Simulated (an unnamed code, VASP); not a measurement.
# AlHO2 (Pnma): VASP beside the unnamed code, part 2 of 2

Aim: how closely do two programs agree when they are given the same cell, functional and k mesh? The cell is taken from a series of runs on this material, whose earlier steps may have relaxed, scaled, displaced or heated it; both programs get it as it stands.

VASP 6.6.1 and the unnamed code.

So far: Set-up; VASP: relaxation of cell and atoms, PBEsol.

### Step 3. The unnamed code: relaxation of cell and atoms, PBEsol

Level of this step: the unnamed code beside VASP: Kohn-Sham DFT, plane waves, PBEsol (unnamed code).

The unnamed code runs on its PAW soft_1 files.

The same cell, functional, mesh and smearing now go to the unnamed code.

Input file input.yaml:

```yaml
crystal:
  lattice:
    - [9.3870698, 0.0, 0.0]
    - [0.0, 2.8380179, 0.0]
    - [0.0, 0.0, 4.3859979]
  atoms:
    - { symbol: Al, position: [0.35663112, 0.25, 0.45058442] }
    - { symbol: Al, position: [0.85663112, 0.25, 0.04941558] }
    - { symbol: Al, position: [0.64336888, 0.75, 0.54941558] }
    - { symbol: Al, position: [0.14336888, 0.75, 0.95058442] }
    - { symbol: H, position: [0.59086319, 0.25, 0.08937638] }
    - { symbol: H, position: [0.09086319, 0.25, 0.41062362] }
    - { symbol: H, position: [0.40913681, 0.75, 0.91062362] }
    - { symbol: H, position: [0.90913681, 0.75, 0.58937638] }
    - { symbol: O, position: [0.69773069, 0.25, 0.79503533] }
    - { symbol: O, position: [0.19773069, 0.25, 0.70496467] }
    - { symbol: O, position: [0.30226931, 0.75, 0.20496467] }
    - { symbol: O, position: [0.80226931, 0.75, 0.29503533] }
    - { symbol: O, position: [0.55466246, 0.25, 0.30417412] }
    - { symbol: O, position: [0.05466246, 0.25, 0.19582588] }
    - { symbol: O, position: [0.44533754, 0.75, 0.69582588] }
    - { symbol: O, position: [0.94533754, 0.75, 0.80417412] }
basis:
  ecutwfc: 420
  xc_grid: 2
hamiltonian:
  xc: pbesol
  pseudopotentials: { kind: paw, paw: { folder: soft_1 }, xc_functional: pbe }
kpoints:
  mp_grid: { grid: [3, 9, 6] }
scf:
  occupations: { method: fermi_dirac, width: 0.01 }
  max_iter: 150
output:
  forces: true
  stress: true
relax:
  f_tol: 0.01
  max_steps: 60
  cell: {}
checkpoint:
  write: "../pbesol.run"
  compress: false
  write_wavefunctions: false
  write_every: 100000
```

The run is started by

```bash
dft run input.yaml --threads 4 --pin off --max-ram 6594MiB --backend cpu --events-out ev --progress --plain --runs-dir out
```

Numbers of over 12 decimals in the logs are rounded to 6 here.

The log of the run:

```text
Engine: dft, aarch64-unknown-linux-gnu
Pseudopotentials: kind: paw
Pseudopotential: Al, paw, valence charge 3, recommended cutoff 420 eV (normal), soft_1/Al.paw
Pseudopotential: H, paw, valence charge 1, recommended cutoff 420 eV (normal), soft_1/H.paw
Pseudopotential: O, paw, valence charge 6, recommended cutoff 420 eV (normal), soft_1/O.paw
Functional definition: PBEsol
  exchange = pbesol_x
  correlation = pbesol_c
Crystal: 16 atoms, lattice volume = 116.846 Å³
Basis set: ecut = 420 eV, 2297 PW (Γ), exchange–correlation on 128×40×60 points (8 copies of the dense FFT grid, shifted against one another)
Bands: 48, of which v1, the nominal top of the filled ones, is band 32 counted from 1 (31 counted from 0)
Symmetry: 8 space group operations
Space group: Pnma (ITA 62), of the structure as read, at distance tolerance 4.9e-5 Å
k-points: 40 of 162
Non-local potential: Al, projectors of the file, l = 0: 2, l = 1: 2, l = 2: 1
Non-local potential: H, projectors of the file, l = 0: 2, l = 1: 1
Non-local potential: O, projectors of the file, l = 0: 2, l = 1: 2, l = 2: 1
PAW form: soft (Blöchl's): semilocal exchange-correlation on the pseudo side does not see the compensation charge
PAW frozen core: Al, regenerated for the run's functional, and the local potential with it (the file was generated under x = pbe(κ = 0.804, μ = 0.219515), c = pbe(β = 0.066725))
PAW frozen core: O, regenerated for the run's functional, and the local potential with it (the file was generated under x = pbe(κ = 0.804, μ = 0.219515), c = pbe(β = 0.066725))
PAW one-centre angular grid: Al, 110 points (default); XC on 64 Gauss nodes
PAW one-centre angular grid: H, 110 points (default); XC on 64 Gauss nodes
PAW one-centre angular grid: O, 110 points (default); XC on 64 Gauss nodes
Initial density: superposition of atomic densities (chi_scale 0.1, normalization cell, long waves kept (reshape's long-wave potential 0.01 eV rms))
Initial wavefunctions: pseudopotential atomic-orbital guess
Functional: x = pbesol(κ = 0.804, μ = 0.123457), c = pbesol(β = 0.046)
SCF iter   1: F=—  HF=-6670.185828 eV  |F-HF|=—  |Δ(HF+E_count)|=         —  Δρ=1.28e-1  dr2=1.76e1  ethr=3.10e-3  ⟨swp⟩=7.0  Hψ=9043  notcnv=0  defer=67
preconditioner: auto → Resta (q_TF=auto, 2.468 Å⁻¹)  ε∞=3.1  [insulator: Δε(μ)=7.001 eV  Ē_g=19.151 eV  σ=0.010 eV  W_gap=1.00  n_scr=26 (ndim 8)  ℏωp=27.5 eV  f_vac=0.000  D(μ)=0.00/eV (n_scr^D=0)  ε∞_Penn≈3.1]
SCF iter   2: F=—  HF=-6665.435450 eV  |F-HF|=—  |Δ(HF+E_count)|=    4.75e0  Δρ=4.51e-2  dr2=1.21e0  ethr=3.10e-3  ⟨swp⟩=3.0  Hψ=4080  notcnv=0  defer=355
SCF iter   3: F=—  HF=-6665.215583 eV  |F-HF|=—  |Δ(HF+E_count)|=   2.20e-1  Δρ=2.21e-2  dr2=3.50e-1  ethr=1.89e-3  ⟨swp⟩=2.0  Hψ=2003  notcnv=0  defer=355
SCF iter   4: F=—  HF=-6665.175376 eV  |F-HF|=—  |Δ(HF+E_count)|=   4.02e-2  Δρ=6.36e-3  dr2=3.28e-2  ethr=5.48e-4  ⟨swp⟩=2.6  Hψ=2633  notcnv=0  defer=355
SCF iter   5: F=—  HF=-6665.168905 eV  |F-HF|=—  |Δ(HF+E_count)|=   6.47e-3  Δρ=1.51e-3  dr2=1.71e-3  ethr=5.13e-5  ⟨swp⟩=2.5  Hψ=3370  notcnv=0  defer=357
SCF iter   6: F=—  HF=-6665.170664 eV  |F-HF|=—  |Δ(HF+E_count)|=   1.76e-3  Δρ=3.68e-4  dr2=9.81e-5  ethr=2.66e-6  ⟨swp⟩=2.8  Hψ=3358  notcnv=0  defer=360
SCF iter   7: F=—  HF=-6665.170612 eV  |F-HF|=—  |Δ(HF+E_count)|=   5.17e-5  Δρ=9.42e-5  dr2=5.60e-6  ethr=1.53e-7  ⟨swp⟩=2.1  Hψ=2551  notcnv=0  defer=360
SCF iter   8: F=-6665.170615 eV  HF=-6665.170615 eV  |F-HF|=3.36e-8  |Δ(HF+E_count)|=   3.32e-6  Δρ=1.27e-5  dr2=9.60e-8  ethr=1.56e-10  ⟨swp⟩=3.7  Hψ=7417  notcnv=0
SCF 1 converged in 8 iterations: F = -6665.170615 eV  dr2 = 9.60e-8
  greatest PAW one-centre occupation: 0.859 electrons in one spin orbital (limit 2), on the O atom at site 14 (counted from 0), in its partial waves of l = 0
relax step   1: F+E_penalty+E_count = -6665.17061545 eV  Δ(F+E_penalty+E_count) = +0.000e0 eV  max|allowed force component| = 5.125e-1 eV/Å  Δτ_max = 0.0000 Å  P = +2.800 GPa  Ω = 116.846 Å³  (8 SCF iters, dr2 threshold 1.00e-7 eV, accepted)
[...]
relax step   8: F+E_penalty+E_count = -6665.21710582 eV  Δ(F+E_penalty+E_count) = -1.162e-3 eV  max|allowed force component| = 5.173e-3 eV/Å  Δτ_max = 0.0000 Å  P = +0.018 GPa  Ω = 117.079 Å³  stress off target by 5.29e-2 GPa  SCF on the basis re-selected at this cell (its energy is not comparable with the rows above)  (4 SCF iters)
[...]
relax step   9: F+E_penalty+E_count = -6665.21703427 eV  Δ(F+E_penalty+E_count) = +7.156e-5 eV  max|allowed force component| = 1.383e-2 eV/Å  Δτ_max = 0.0005 Å  P = +0.001 GPa  Ω = 117.094 Å³  energy of the carried Pulay correction = -6.093e-5 eV  (5 SCF iters, dr2 threshold 7.00e-9 eV, rejected (line search))
[...]
relax step  10: F+E_penalty+E_count = -6665.21710215 eV  Δ(F+E_penalty+E_count) = +3.672e-6 eV  max|allowed force component| = 9.544e-4 eV/Å  Δτ_max = 0.0004 Å  P = +0.004 GPa  Ω = 117.081 Å³  energy of the carried Pulay correction = -1.110e-5 eV  (6 SCF iters, accepted)
[...]
relax step  11: F+E_penalty+E_count = -6665.21714052 eV  Δ(F+E_penalty+E_count) = -3.837e-5 eV  max|allowed force component| = 9.419e-4 eV/Å  Δτ_max = 0.0000 Å  P = +0.004 GPa  Ω = 117.081 Å³  stress off target by 7.31e-3 GPa  SCF on the basis re-selected at this cell (its energy is not comparable with the rows above)  (4 SCF iters)
basis re-selected at this cell: Δ(F+E_penalty+E_count) = -3.837e-5 eV, ΔP = +0.000 GPa vs the last step (what re-selecting the basis moved, of the pressure what is left beyond the Pulay correction that the steps carried, after the strain that the cell walked since its last selection, with what the two solves' SCF thresholds leave and, on support functions, any second-order correction that the steps lacked; it is no m [...]
SCF converged after 4 iterations
Free energy (F): -6665.217141 eV
Harris-Foulkes:  -6665.217141 eV  (|F-HF|=4.31e-10)
Internal energy: -6665.217141 eV  (E = F + TS)
E sigma→0 (E₀):  -6665.217141 eV
Fermi energy:    8.979306 eV
--- Per-component energies (eV) ---
  E_band       = -42.466900
  E_kinetic    = 1527.859051
  E_local      = -2817.311286  (includes V_loc(G=0)·N_el)
  E_nonlocal   = 462.188693
  E_hartree    = 1028.556532
  E_xc         = -760.702585
  E_vxc        = -902.984022  (∫ρ·V_xc dr)
  E_paw        = -3089.788095  (= ΣΔE_a)
  E_vpaw       = -369.335372  (= ΣTr[D̂ρ^β])
  E_aug_tail   = 0.002957  (compensation charges beyond the density's cutoff)
  E_ewald      = -3016.381267
  E_core_change = 0.358860  (= ΣΔE_core)
  E_smearing   = -0.000000  (= −TS)
  E_closure    = 0.000000  (closes the sum)
  Σ components = -6665.217141   (vs F -6665.217141, Δ=0.00e0)
--- Forces (eV/Å), atoms counted from 1 ---
  atom   1  Al     0.00053165     0.00000000     0.00021779
  atom   2  Al     0.00053165     0.00000000    -0.00021779
  atom   3  Al    -0.00053165     0.00000000    -0.00021779
  atom   4  Al    -0.00053165     0.00000000     0.00021779
  atom   5  H     -0.00037834     0.00000000     0.00034377
  atom   6  H     -0.00037834     0.00000000    -0.00034377
  atom   7  H      0.00037834     0.00000000    -0.00034377
  atom   8  H      0.00037834     0.00000000     0.00034377
  atom   9  O      0.00025055     0.00000000     0.00009860
  atom  10  O      0.00025055     0.00000000    -0.00009860
  atom  11  O     -0.00025055     0.00000000    -0.00009860
  atom  12  O     -0.00025055     0.00000000     0.00009860
  atom  13  O      0.00077197     0.00000000    -0.00094193
  atom  14  O      0.00077197     0.00000000     0.00094193
  atom  15  O     -0.00077197     0.00000000     0.00094193
  atom  16  O     -0.00077197     0.00000000    -0.00094193
  max |Σ_I F_I| component: 3.25e-19 eV/Å
--- Stress (GPa, compression-positive) ---
        0.006536       0.000000       0.000000
        0.000000       0.007306       0.000000
        0.000000       0.000000      -0.002306
  P = ⅓ Tr σ = 0.0038 GPa (0.038 kbar)
--- Relaxed structure (9 steps of the walk, 8 accepted, 2 SCFs on fresh bases) ---
  F+E_penalty+E_count = -6665.21714052 eV   max|allowed force component| = 9.419e-4 eV/Å   (the final SCF, on the basis selected at the relaxed cell)
  cell:  # Å, volume = 117.0814 Å³
    - [9.418371, 0.0, 0.0]
    - [0.0, 2.846775, 0.0]
    - [0.0, 0.0, 4.366758]
  atoms:
    - { symbol: Al, position: [0.358333, 0.25, 0.448758] }
    - { symbol: Al, position: [0.858333, 0.25, 0.051242] }
    - { symbol: Al, position: [0.641667, 0.75, 0.551242] }
    - { symbol: Al, position: [0.141667, 0.75, 0.948758] }
    - { symbol: H, position: [0.595784, 0.25, 0.083447] }
    - { symbol: H, position: [0.095784, 0.25, 0.416553] }
    - { symbol: H, position: [0.404216, 0.75, 0.916553] }
    - { symbol: H, position: [0.904216, 0.75, 0.583447] }
    - { symbol: O, position: [0.695761, 0.25, 0.802668] }
    - { symbol: O, position: [0.195761, 0.25, 0.697332] }
    - { symbol: O, position: [0.304239, 0.75, 0.197332] }
    - { symbol: O, position: [0.804239, 0.75, 0.302668] }
    - { symbol: O, position: [0.556035, 0.25, 0.303556] }
    - { symbol: O, position: [0.056035, 0.25, 0.196444] }
    - { symbol: O, position: [0.443965, 0.75, 0.696444] }
    - { symbol: O, position: [0.943965, 0.75, 0.803556] }
```

It took 27 s on 4 threads of Arm Neoverse V2, shared host; peak memory 0.53 GiB.

### Step 4. Comparison

Known differences besides the potentials themselves: the cutoff is 420 eV in the unnamed code and 600 eV in VASP; the unnamed code makes its cores anew for this functional, VASP keeps those of its PBE data sets; the unnamed code adds a Pulay correction to the stress that steers its cell, VASP none. Total energies have different zeros and are not compared.

The two programs side by side:

```
                                         quantity  unnamed   VASP  difference
                                      volume (Å³)  117.08  116.66     +0.36 %
edge a after relaxation, in the typed setting (Å)   9.418   9.408     +0.11 %
edge b after relaxation, in the typed setting (Å)   2.847   2.846     +0.03 %
edge c after relaxation, in the typed setting (Å)   4.367   4.357     +0.22 %
```

### Step 5. Outcome

| Property | Result |
| --- | --- |
| difference in volume (relaxation of cell and atoms, PBEsol) | 0.36 % |

**Reading.** The difference in volume is 0.36 % (relaxation of cell and atoms, PBEsol), within the 1.2 % picked in this series as the mark of a large difference, as far as the stopping tolerances let one tell. Such differences can come from data sets, numerical settings and the points named under the comparisons, not from the functional's error against experiment.

[Lines on the potential files, build, host, timing and source positions are cut from VASP's logs without a mark.]

[Logs are printed without paths, hosts, clocks, repeated set-up lines and the standing remarks that a program may print on its own settings, such as how far it seeks lower states.]

[Hosts, paths, dates, database ids (printed as entryN), source tags and the programs' standing remarks are cut or masked in the printed files.]

[VASP runs that did not converge can be left out without a line of their own.]
